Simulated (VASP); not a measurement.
# Cs2InAgCl6: input slips in a band-gap run and what they do

Some runs for the gap of Cs2InAgCl6 get a fault in the input on purpose. Which of them show, and how? The starting structure is a measured crystal structure from the Crystallography Open Database. The atoms were first relaxed with LDA in that cell, in a run that isn't shown, and the relaxed structure is the one below.

Program: VASP 6.6.1. Level of theory: Kohn-Sham DFT with plane waves and PAW; LDA. Results are calculated unless marked as measured.

## 1. Starting point

Symmetry: Fm-3m, No. 225, cubic system. Conventional cell: a = 10.469 Å, b = 10.469 Å, c = 10.469 Å, α = 90.00°, β = 90.00°, γ = 90.00°. Nearest to Cs lie 12 Cl at 3.70 Å. Nearest to In lie 6 Cl at 2.54 Å. Ag has 6 Cl at 2.69 Å nearest. Cl has 1 In at 2.54 Å and 1 Ag at 2.69 Å and 4 Cs at 3.70 Å nearest. Farther neighbours and most contacts between anions are not listed.

As a file:

```cif
data_structure
_symmetry_space_group_name_H-M 'Fm-3m'
_symmetry_Int_Tables_number 225
_cell_length_a 10.4690
_cell_length_b 10.4690
_cell_length_c 10.4690
_cell_angle_alpha 90.000
_cell_angle_beta 90.000
_cell_angle_gamma 90.000
_cell_volume 1147.40
loop_
_atom_site_label
_atom_site_type_symbol
_atom_site_symmetry_multiplicity
_atom_site_Wyckoff_symbol
_atom_site_fract_x
_atom_site_fract_y
_atom_site_fract_z
_atom_site_occupancy
Cs1 Cs 8 c 0.25000 0.25000 0.75000 1
In1 In 4 a 0.00000 0.00000 0.00000 1
Ag1 Ag 4 b 0.50000 0.00000 0.00000 1
Cl1 Cl 24 e 0.00000 0.00000 0.75698 1
```

## 2. Reference bands

File INCAR:

```
SYSTEM = Cs2InAgCl6
PREC = Accurate
ENCUT = 350
EDIFF = 1E-06
NELM = 100
ISMEAR = 0
SIGMA = 0.03
LREAL = .FALSE.
ALGO = Normal
GGA = CA
NBANDS = 66
LASPH = .TRUE.
LORBIT = 11
LWAVE = .FALSE.
LCHARG = .FALSE.
KPAR = 8
NCORE = 2
```

File POSCAR:

```
Cs2InAgCl6
1.0
    0.0000000000      5.2345000000      5.2345000000
    5.2345000000      0.0000000000      5.2345000000
    5.2345000000      5.2345000000      0.0000000000
Cs In Ag Cl
2 1 1 6
Direct
    0.7500000000      0.7500000000      0.7500000000
    0.2500000000      0.2500000000      0.2500000000
    0.0000000000      0.0000000000      0.0000000000
    0.5000000000      0.5000000000      0.5000000000
    0.7569838055      0.7569838055      0.2430161945
    0.2430161945      0.2430161945      0.7569838055
    0.7569838055      0.2430161945      0.7569838055
    0.2430161945      0.7569838055      0.7569838055
    0.2430161945      0.7569838055      0.2430161945
    0.7569838055      0.2430161945      0.2430161945
```

File KPOINTS:

```
Automatic mesh
0
Gamma
4 4 4
0 0 0
```

File KPOINTS_OPT:

```
Line mode
8
Line-mode
Reciprocal
  0.00000000   0.00000000   0.00000000 GAMMA
  0.50000000   0.00000000   0.50000000 X

  0.50000000   0.00000000   0.50000000 X
  0.50000000   0.25000000   0.75000000 W

  0.50000000   0.25000000   0.75000000 W
  0.37500000   0.37500000   0.75000000 K

  0.37500000   0.37500000   0.75000000 K
  0.00000000   0.00000000   0.00000000 GAMMA

  0.00000000   0.00000000   0.00000000 GAMMA
  0.50000000   0.50000000   0.50000000 L

  0.50000000   0.50000000   0.50000000 L
  0.62500000   0.25000000   0.62500000 U

  0.62500000   0.25000000   0.62500000 U
  0.50000000   0.25000000   0.75000000 W

  0.50000000   0.25000000   0.75000000 W
  0.50000000   0.50000000   0.50000000 L

  0.50000000   0.50000000   0.50000000 L
  0.37500000   0.37500000   0.75000000 K

  0.62500000   0.25000000   0.62500000 U
  0.50000000   0.00000000   0.50000000 X
```

PAW data sets: Cs_sv, In_d, Ag and Cl (LDA family, release 64).

The run is started by

```
> mpirun -np 16 vasp_std
```

The log of the run:

```text
[banner, memory and clock lines left out]
running   16 mpi-ranks, on    1 nodes
 distrk:  each k-point on    2 cores,    8 groups
 distr:  one band on    2 cores,    1 groups

 POSCAR found type information on POSCAR CsInAgCl
 POSCAR found :  4 types and      10 ions
 LDA part: xc-table for (Slater(with rela. corr.)+CA(PZ))
 , standard interpolation
 POSCAR, INCAR and KPOINTS ok, starting setup
 FFT: planning ... GRIDC
 FFT: planning ... GRID_SOFT
 FFT: planning ... GRID
 WAVECAR not read
 entering main loop
       N       E                     dE             d eps       ncg     rms          rms(c)
DAV:   1     0.577752161174E+03    0.57775E+03   -0.28330E+04  1064   0.872E+02
DAV:   2     0.339321141143E+02   -0.54382E+03   -0.50821E+03  1218   0.231E+02
DAV:   3    -0.354091152791E+02   -0.69341E+02   -0.68299E+02  1286   0.985E+01
DAV:   4    -0.380125042042E+02   -0.26034E+01   -0.25907E+01  1312   0.209E+01
DAV:   5    -0.381233100132E+02   -0.11081E+00   -0.11076E+00  1552   0.424E+00    0.104E+01
DAV:   6    -0.367306041767E+02    0.13927E+01   -0.23259E+00  1398   0.116E+01    0.726E+00
DAV:   7    -0.366110910190E+02    0.11951E+00   -0.91211E-01  1560   0.517E+00    0.333E+00
DAV:   8    -0.365979953881E+02    0.13096E-01   -0.11437E-01  1420   0.136E+00    0.773E-01
DAV:   9    -0.365965312140E+02    0.14642E-02   -0.45816E-03  1488   0.406E-01    0.210E-01
DAV:  10    -0.365965348277E+02   -0.36138E-05   -0.71358E-04  1594   0.142E-01    0.105E-01
DAV:  11    -0.365965562726E+02   -0.21445E-04   -0.10382E-04  1336   0.338E-02    0.335E-02
DAV:  12    -0.365965570832E+02   -0.81056E-06   -0.10185E-05  1440   0.188E-02    0.125E-02
DAV:  13    -0.365965567892E+02    0.29400E-06   -0.18606E-06  1000   0.533E-03
   1 F= -.36596557E+02 E0= -.36596557E+02  d E =-.531720E-17
 Start KPOINTS_OPT (optional k-point list driver)
k-point batch [1-8\80]
       N       E                     dE             ncg
DAV:   1     0.122308011409E+04   -0.47617E+04     1056
DAV:   2    -0.308476096345E+04   -0.43078E+04     1216
DAV:   3    -0.364702603201E+04   -0.56227E+03     1266
DAV:   4    -0.366968360890E+04   -0.22658E+02     1296
DAV:   5    -0.367060311512E+04   -0.91951E+00     1564
DAV:   6    -0.367062020792E+04   -0.17093E-01     1400
DAV:   7    -0.367062076764E+04   -0.55972E-03     1600
DAV:   8    -0.367062077276E+04   -0.51138E-05     1288
DAV:   9    -0.367062077285E+04   -0.92210E-07      928
[...]
k-point batch [73-80\80]
       N       E                     dE             ncg
DAV:   1     0.113390917559E+04   -0.98981E+04     1056
DAV:   2    -0.314211460891E+04   -0.42760E+04     1224
DAV:   3    -0.367631565542E+04   -0.53420E+03     1282
DAV:   4    -0.369735780631E+04   -0.21042E+02     1320
DAV:   5    -0.369818424259E+04   -0.82644E+00     1504
DAV:   6    -0.369820652803E+04   -0.22285E-01     1472
DAV:   7    -0.369820724109E+04   -0.71306E-03     1584
DAV:   8    -0.369820724806E+04   -0.69732E-05     1368
DAV:   9    -0.369820724818E+04   -0.11849E-06      952
```

Elapsed: 74 s, on 16 MPI ranks of AMD EPYC 7R43, shared host; peak memory 4 GiB.

Lines that name or quote the potential files are left out of all logs, and their timing lines are given in words.

From OUTCAR (step 2):

```text
ion  position               nearest neighbor table
   1  0.750  0.750  0.750-
   2  0.250  0.250  0.250-
   3  0.000  0.000  0.000-   5 2.54   6 2.54   7 2.54   8 2.54   9 2.54  10 2.54
   4  0.500  0.500  0.500-   5 2.69   6 2.69   7 2.69   8 2.69   9 2.69  10 2.69
   5  0.757  0.757  0.243-   3 2.54   4 2.69
   6  0.243  0.243  0.757-   3 2.54   4 2.69
   7  0.757  0.243  0.757-   3 2.54   4 2.69
   8  0.243  0.757  0.757-   3 2.54   4 2.69
   9  0.243  0.757  0.243-   3 2.54   4 2.69
  10  0.757  0.243  0.243-   3 2.54   4 2.69

  LATTYP: Found a face centered cubic cell.
 ALAT       =    10.4690000000

 Subroutine GETGRP returns: Found 48 space group operations
 (whereof 48 operations were pure point group operations)

The static configuration has the point symmetry O_h .

 Found      8 irreducible k-points:

   k-points           NKPTS =      8   k-points in BZ     NKDIM =      8   number of bands    NBANDS=     66

   dimension x,y,z NGX =    48 NGY =   48 NGZ =   48
   dimension x,y,z NGXF=    96 NGYF=   96 NGZF=   96

   ENCUT  =  350.0 eV  25.72 Ry    5.07 a.u.  11.29 11.29 11.29*2*pi/ulx,y,z

   NELECT =      84.0000    total number of electrons

 k-points in reciprocal lattice and weights: Automatic mesh
   0.00000000  0.00000000  0.00000000       0.016
   0.25000000  0.00000000  0.00000000       0.125
   0.50000000  0.00000000  0.00000000       0.062
   0.25000000  0.25000000  0.00000000       0.094
   0.50000000  0.25000000  0.00000000       0.375
  -0.25000000  0.25000000  0.00000000       0.188
   0.50000000  0.50000000  0.00000000       0.047
  -0.25000000  0.50000000  0.25000000       0.094

 average (electrostatic) potential at core
       1 -46.9634       2 -46.9634       3 -98.6203       4 -75.8412       5 -96.9958
       6 -96.9958       7 -96.9958       8 -96.9958       9 -96.9958      10 -96.9958

 E-fermi :   1.3593

 k-point     1 :       0.0000    0.0000    0.0000
  band No.  band energies     occupation
    ...
     38       0.2306      2.00000
     39       0.2306      2.00000
     40       0.2306      2.00000
     41       1.1864      2.00000
     42       1.1864      2.00000
     43       1.9056      0.00000
     44       6.0067      0.00000
     45       6.1030      0.00000
     46       6.1030      0.00000
     47       6.1030      0.00000
    ...

 k-point     2 :       0.2500    0.0000    0.0000
  band No.  band energies     occupation
    ...
     38       0.0533      2.00000
     39       0.0533      2.00000
     40       0.1336      2.00000
     41       0.8778      2.00000
     42       0.8778      2.00000
     43       2.6875      0.00000
     44       5.7456      0.00000
     45       6.5407      0.00000
     46       6.7777      0.00000
     47       6.7777      0.00000
    ...

 k-point     3 :       0.5000    0.0000    0.0000
  band No.  band energies     occupation
    ...
     38      -0.0348      2.00000
     39       0.0043      2.00000
     40       0.0043      2.00000
     41       0.6203      2.00000
     42       0.6203      2.00000
     43       3.6962      0.00000
     44       4.8826      0.00000
     45       7.2695      0.00000
     46       7.4763      0.00000
     47       7.4999      0.00000
    ...

  Total       -4.8018374     -4.8018374     -4.8018374      0.0000000      0.0000000      0.0000000
  in kB      -26.8202252    -26.8202252    -26.8202252      0.0000000      0.0000000      0.0000000
  external PRESSURE =     -26.8202252 kB  Pullay stress =       0.0000000 kB

  energy-cutoff  :      350.00
  volume of cell :      286.85
      direct lattice vectors                 reciprocal lattice vectors
     0.000000000  5.234500000  5.234500000    -0.095520107  0.095520107  0.095520107
     5.234500000  0.000000000  5.234500000     0.095520107 -0.095520107  0.095520107
     5.234500000  5.234500000  0.000000000     0.095520107  0.095520107 -0.095520107

 POSITION                                       TOTAL-FORCE (eV/Angst)
 -----------------------------------------------------------------------------------
      7.85175      7.85175      7.85175         0.000000     -0.000000     -0.000000
      2.61725      2.61725      2.61725        -0.000000     -0.000000     -0.000000
      0.00000      0.00000      0.00000         0.000000     -0.000000     -0.000000
      5.23450      5.23450      5.23450         0.000000     -0.000000     -0.000000
      5.23450      5.23450      7.92486         0.000000     -0.000000     -0.009792
      5.23450      5.23450      2.54414         0.000000     -0.000000      0.009792
      5.23450      7.92486      5.23450         0.000000     -0.009792     -0.000000
      7.92486      5.23450      5.23450        -0.009792     -0.000000     -0.000000
      5.23450      2.54414      5.23450         0.000000      0.009792     -0.000000
      2.54414      5.23450      5.23450         0.009792     -0.000000     -0.000000
 -----------------------------------------------------------------------------------
    total drift:                               -0.000000     -0.000000     -0.000000

  FREE ENERGIE OF THE ION-ELECTRON SYSTEM (eV)
  ---------------------------------------------------
  free  energy   TOTEN  =       -36.5965567892 eV

  energy  without entropy=      -36.5965567892  energy(sigma->0) =      -36.59655679

 total charge
# of ion       s       p       d       tot
------------------------------------------
    1        1.836   4.685   0.024   6.545
    2        1.836   4.685   0.024   6.545
    3        0.707   0.580   9.975  11.262
    4        0.216   0.171   9.321   9.708
    5        1.594   3.489   0.000   5.083
    6        1.594   3.489   0.000   5.083
    7        1.594   3.489   0.000   5.083
    8        1.594   3.489   0.000   5.083
    9        1.594   3.489   0.000   5.083
   10        1.594   3.489   0.000   5.083
--------------------------------------------------
tot         14.159  31.057  19.343  64.560

[... 3 further parts left out ...]
```

Spin-orbit coupling is off here; with elements this heavy it can split and shift levels by tenths of an eV. At this level the cell is under a tension of 2.7 GPa, so at these settings it is away from equilibrium.

The reference gap is 0.719 eV.

## 3. Bands with too few electronic steps

A slip made on purpose: too few electronic steps. Against step 2 the input has NELM = 4.

INCAR: that of step 2 with these lines changed.

```diff
@@ -4,3 +4,3 @@
 EDIFF = 1E-06
-NELM = 100
+NELM = 4
 ISMEAR = 0
```

POSCAR is that of step 2.

KPOINTS is that of step 2.

KPOINTS_OPT is that of step 2.

The run is started by

```
> mpirun -np 16 vasp_std
```

The log of the run:

```text
[... set-up lines as in an earlier step ...]
 entering main loop
       N       E                     dE             d eps       ncg     rms          rms(c)
[... 4 cycles as in an earlier step ...]
 -----------------------------------------------------------------------------
|                                                                             |
|           W    W    AA    RRRRR   N    N  II  N    N   GGGG   !!!           |
|           W    W   A  A   R    R  NN   N  II  NN   N  G    G  !!!           |
|           W    W  A    A  R    R  N N  N  II  N N  N  G       !!!           |
|           W WW W  AAAAAA  RRRRR   N  N N  II  N  N N  G  GGG   !            |
|           WW  WW  A    A  R   R   N   NN  II  N   NN  G    G                |
|           W    W  A    A  R    R  N    N  II  N    N   GGGG   !!!           |
|                                                                             |
|     The electronic self-consistency was not achieved in the given           |
|     number of steps (NELM). The forces and other quantities evaluated       |
|     might not be reliable so examine the results carefully. If you find     |
|     spurious results, we suggest increasing NELM, if you were close to      |
|     convergence or switching to a different ALGO or adjusting the           |
|     density mixing parameters otherwise.                                    |
|                                                                             |
 -----------------------------------------------------------------------------

   1 F= -.38012504E+02 E0= -.38012504E+02  d E =-.136820E-24
 Start KPOINTS_OPT (optional k-point list driver)
k-point batch [1-8\80]
       N       E                     dE             ncg
DAV:   1     0.124093612900E+04   -0.47439E+04     1056
DAV:   2    -0.307617107146E+04   -0.43171E+04     1232
DAV:   3    -0.363547046519E+04   -0.55930E+03     1268
DAV:   4    -0.365761364538E+04   -0.22143E+02     1296
[...]
k-point batch [73-80\80]
       N       E                     dE             ncg
DAV:   1     0.115278677106E+04   -0.98792E+04     1056
DAV:   2    -0.313230993046E+04   -0.42851E+04     1224
DAV:   3    -0.366357764505E+04   -0.53127E+03     1282
DAV:   4    -0.368419463601E+04   -0.20617E+02     1336
```

Elapsed: 26 s, on 16 MPI ranks; peak memory 3.8 GiB.

From OUTCAR (step 3):

```text
  Total       -7.5076808     -7.5076808     -7.5076808      0.0000000      0.0000000     -0.0000000
  in kB      -41.9334671    -41.9334671    -41.9334671      0.0000000      0.0000000     -0.0000000
  external PRESSURE =     -41.9334671 kB  Pullay stress =       0.0000000 kB

 POSITION                                       TOTAL-FORCE (eV/Angst)
 -----------------------------------------------------------------------------------
      7.85175      7.85175      7.85175        -0.000000     -0.000000      0.000000
      2.61725      2.61725      2.61725        -0.000000     -0.000000      0.000000
      0.00000      0.00000      0.00000        -0.000000     -0.000000      0.000000
      5.23450      5.23450      5.23450        -0.000000      0.000000      0.000000
      5.23450      5.23450      7.92486        -0.000000      0.000000     -0.203503
      5.23450      5.23450      2.54414        -0.000000      0.000000      0.203503
      5.23450      7.92486      5.23450        -0.000000     -0.203503      0.000000
      7.92486      5.23450      5.23450        -0.203503      0.000000      0.000000
      5.23450      2.54414      5.23450        -0.000000      0.203503      0.000000
      2.54414      5.23450      5.23450         0.203503      0.000000      0.000000
 -----------------------------------------------------------------------------------
    total drift:                               -0.000000     -0.000000      0.000000

  FREE ENERGIE OF THE ION-ELECTRON SYSTEM (eV)
  ---------------------------------------------------
  free  energy   TOTEN  =       -38.0125042042 eV

  energy  without entropy=      -38.0125042042  energy(sigma->0) =      -38.01250420

[... 2 parts as in an earlier step ...]

[... 1 further part left out ...]
[key lines of the parts left out:]
E-fermi :   1.9768
```

The electronic loop didn't reach EDIFF within its 4 cycles (NELM).

(Continued in part 2 of 2.)

[Lines on the potential files, build, host, timing and source positions are cut from VASP's logs without a mark.]

[Logs are printed without paths, hosts, clocks, repeated set-up lines and the standing remarks that a program may print on its own settings, such as how far it seeks lower states.]

[Hosts, paths, dates, database ids (printed as entryN), source tags and the programs' standing remarks are cut or masked in the printed files.]
